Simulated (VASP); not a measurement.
# BaIrO3 (P1) in VASP: notebook, part 2 of 2

VASP 6.6.1.

## (3) Electric field gradients, PBEsol

INCAR reads:

```
ALGO     = Normal         # electronic algorithm
EDIFF    = 1E-8           # SCF threshold, eV
ENCUT    = 520            # plane-wave cutoff, eV
GGA      = PS             # functional
ISIF     = 2              # what is computed and relaxed
ISMEAR   = -1             # smearing method
LASPH    = True           # aspherical terms in the spheres
LCHARG   = False          # write CHGCAR
LEFG     = True         
LREAL    = False          # projectors in reciprocal space
LWAVE    = False          # write WAVECAR
NBANDS   = 26             # bands
NELM     = 60             # most SCF steps
PREC     = Accurate       # precision mode
SIGMA    = 0.05           # smearing width, eV
```

KPOINTS reads:

```
k-points
0
Gamma
  4 4 4
```

POSCAR reads:

```
BaIrO3
1.0
    4.0942600000     -0.0140000000      0.0716700000
   -0.0140000000      4.0897100000     -0.0292000000
    0.0716700000     -0.0292000000      4.1197200000
Ba Ir O
1 1 3
Direct
    0.4924700000      0.4946800000      0.4944600000
    0.0078600000      0.0108600000      0.0063300000
    0.5125700000      0.9782700000      0.0102000000
    0.0118700000      0.4859900000      0.0025800000
    0.0032500000      0.9892900000      0.4948200000
```

Potentials or basis: VASP PAW PBE potentials, release 64 (Ba_sv, Ir, O).

Run with:

```console
> cat potpaw_PBE.64/Ba_sv/POTCAR potpaw_PBE.64/Ir/POTCAR potpaw_PBE.64/O/POTCAR > POTCAR
> mpirun -np 1 vasp_std > vasp.out
```

OUTCAR:

```text
EDIFF = 1E-8
   ENCUT = 520
   GGA = PS
   ISIF = 2
   ISMEAR = -1
   LASPH = True
   LREAL = False
   NELM = 60
   PREC = Accurate

 ion  position               nearest neighbor table
   1  0.492  0.495  0.494-   4 2.82   3 2.83   5 2.86   5 2.87   4 2.87   3 2.88   3 2.89   4 2.89
                             5 2.90   5 2.95   3 3.02   4 3.04   2 3.47   2 3.47   2 3.47   2 3.53
   2  0.008  0.011  0.006-   4 1.94   5 2.02   3 2.03   3 2.07   5 2.11   4 2.15   1 3.47   1 3.47
                             1 3.47   1 3.53   1 3.57   1 3.59   1 3.65   1 3.67
   3  0.513  0.978  0.010-   2 2.03   2 2.07   1 2.83   1 2.88   1 2.89   1 3.02
   4  0.012  0.486  0.003-   2 1.94   2 2.15   1 2.82   1 2.87   1 2.89   1 3.04
   5  0.003  0.989  0.495-   2 2.02   2 2.11   1 2.86   1 2.87   1 2.90   1 2.95

  LATTYP: Found a triclinic cell.
 ALAT       =     4.1204468335
 B/A-ratio  =     1.3850082629
 C/A-ratio  =     1.7320906818
 COS(alpha) =     0.0021049529
 COS(beta)  =     0.5891837889
 COS(gamma) =     0.6969648267

  Lattice vectors:

 A1 = (  -0.0716700000,   0.0292000000,  -4.1197200000)
 A2 = (   4.0225900000,   0.0152000000,  -4.0480500000)
 A3 = (  -4.1519300000,  -4.0465100000,  -4.1621900000)

[... 910 lines left out ...]
      0.03492      4.03141      2.00987         0.013126      0.061935      0.527311
 -----------------------------------------------------------------------------------
    total drift:                               -0.000076      0.000056      0.000406

  FREE ENERGIE OF THE ION-ELECTRON SYSTEM (eV)
  ---------------------------------------------------
  free  energy   TOTEN  =       -35.0966338794 eV

  energy  without entropy=      -35.0548126964  energy(sigma->0) =      -35.07572329

 Electric field gradients (V/A^2)
---------------------------------------------------------------------
 ion       V_xx      V_yy      V_zz      V_xy      V_xz      V_yz
---------------------------------------------------------------------
   1       3.339    -4.696     1.357    -5.603    20.085    -6.601
   2      -9.550    -9.879    19.429    -3.632     7.649    -1.599
   3     141.936   -65.212   -76.723    -0.122     7.146    -0.315
   4     -70.107   139.720   -69.613    -0.080     1.355    -4.111
   5     -78.625   -69.132   147.757    -0.007     7.043    -5.354
---------------------------------------------------------------------

 Electric field gradients after diagonalization (V/A^2)
 (convention: |V_zz| > |V_xx| > |V_yy|)
----------------------------------------------------------------------
 ion       V_xx      V_yy      V_zz     asymmetry (V_yy - V_xx)/ V_zz
----------------------------------------------------------------------
   1     -17.836    -7.122    24.959       0.429
   2     -13.964    -7.550    21.514       0.298
   3     -76.965   -65.204   142.169       0.083
   4     -71.269   -68.531   139.801       0.020
   5     -78.847   -69.261   148.108       0.065
----------------------------------------------------------------------

           NMR quadrupolar parameters

 Cq : quadrupolar parameter    Cq=e*Q*V_zz/h
 eta: asymmetry parameters     (V_yy - V_xx)/ V_zz
 Q  : nuclear electric quadrupole moment in mb (millibarn)
----------------------------------------------------------------------
 ion       Cq(MHz)       eta       Q (mb)
----------------------------------------------------------------------
   1       0.060       0.429       1.000
   2       0.052       0.298       1.000
   3       0.344       0.083       1.000
   4       0.338       0.020       1.000
   5       0.358       0.065       1.000
----------------------------------------------------------------------
```

stdout:

```text
POSCAR found type information on POSCAR BaIrO
 POSCAR found :  3 types and       5 ions
 scaLAPACK will be used
 -----------------------------------------------------------------------------
|                                                                             |
|                                                                             |
|     You enforced a specific xc type in the INCAR file but a different       |
|     I HOPE YOU KNOW WHAT YOU ARE DOING!                                     |
|                                                                             |
 -----------------------------------------------------------------------------

 LDA part: xc-table for (Slater+PW92), standard interpolation
 POSCAR, INCAR and KPOINTS ok, starting setup
 FFT: planning ... GRIDC
 FFT: planning ... GRID_SOFT
 FFT: planning ... GRID
 WAVECAR not read
 entering main loop
ion   1
     0.0000600     0.0797766     0.0976947     0.0036845    -0.2994407    -0.0285745
     0.0000826     0.0797766     0.0976947     0.0036845    -0.2994407    -0.0285745
     0.0001137     0.0797766     0.0976947     0.0036845    -0.2994407    -0.0285745
     0.0001566     0.0797766     0.0976947     0.0036845    -0.2994407    -0.0285745
[... 45 lines left out ...]
     0.0000293     0.0378806     4.8686964  -115.9260051    -6.4534250     4.3943266
     0.0000403     0.0378806     4.8686956  -115.9259854    -6.4534239     4.3943258
     0.0000555     0.0378806     4.8686942  -115.9259517    -6.4534220     4.3943246
     0.0000765     0.0378806     4.8686918  -115.9258951    -6.4534189     4.3943225
```

Wall time 51 s (1 thread of Intel Xeon 6975P-C (Granite Rapids), shared host); peak memory 0.21 GiB.

What came out:

```yaml
Free_energy: -35.0966 eV
Pressure: -7.2 GPa
Largest_force: 1.670 eV/Å
Band_gap_on_the_k_mesh: none (metal or under the smearing width)
```

Forces in eV/Å, atoms in the order of the input:
```
Ba   0.220  0.160  0.123
Ir   0.032 -1.587 -0.518
O   -0.250  0.160 -0.092
O   -0.015  1.205 -0.040
O    0.013  0.062  0.527
```

Stress tensor (GPa, compression positive):
```
-7.97  0.54 -2.27
 0.54 -5.63  0.78
-2.27  0.78 -7.92
```

Levels at points of the mesh, in eV from the Fermi level:
```
           k point  band 17  band 18  band 19  band 20  band 21  band 22
(0.00, 0.00, 0.00)    -2.36    -1.95    -1.81    -0.47    -0.22     3.31
(0.50, 0.00, 0.00)    -2.13    -0.39    -0.12    -0.09     1.77     5.17
(0.00, 0.50, 0.00)    -2.54    -0.49    -0.05    -0.02     1.87     5.18
(0.50, 0.50, 0.00)    -0.19    -0.13     0.19     0.44     5.05     5.76
(0.00, 0.00, 0.50)    -2.04    -0.30    -0.12    -0.11     1.82     5.06
(0.50, 0.00, 0.50)    -0.21    -0.19     0.18     0.48     5.03     5.65
(0.00, 0.50, 0.50)    -0.23    -0.11     0.19     0.55     5.06     5.72
(0.50, 0.50, 0.50)     0.58     0.59     0.61     4.31     4.49     4.76
```

Electric field gradients, principal values (V/Å²):
```csv
atom,Vxx,Vyy,Vzz
1 Ba,-7.122,-17.836,24.959
2 Ir,-7.550,-13.964,21.514
3 O,-65.204,-76.965,142.169
4 O,-68.531,-71.269,139.801
5 O,-69.261,-78.847,148.108
```

Caveat: the k mesh is coarse (spacing up to 0.38 Å⁻¹), so the values aren't converged; the PAW data sets were made with another functional, which shifts forces and pressure a little; an odd number of electrons without spin polarisation forces a metal; a magnetic or distorted state may lie lower. The run has no spin-orbit coupling, so splittings on Ba, Ir are missing.
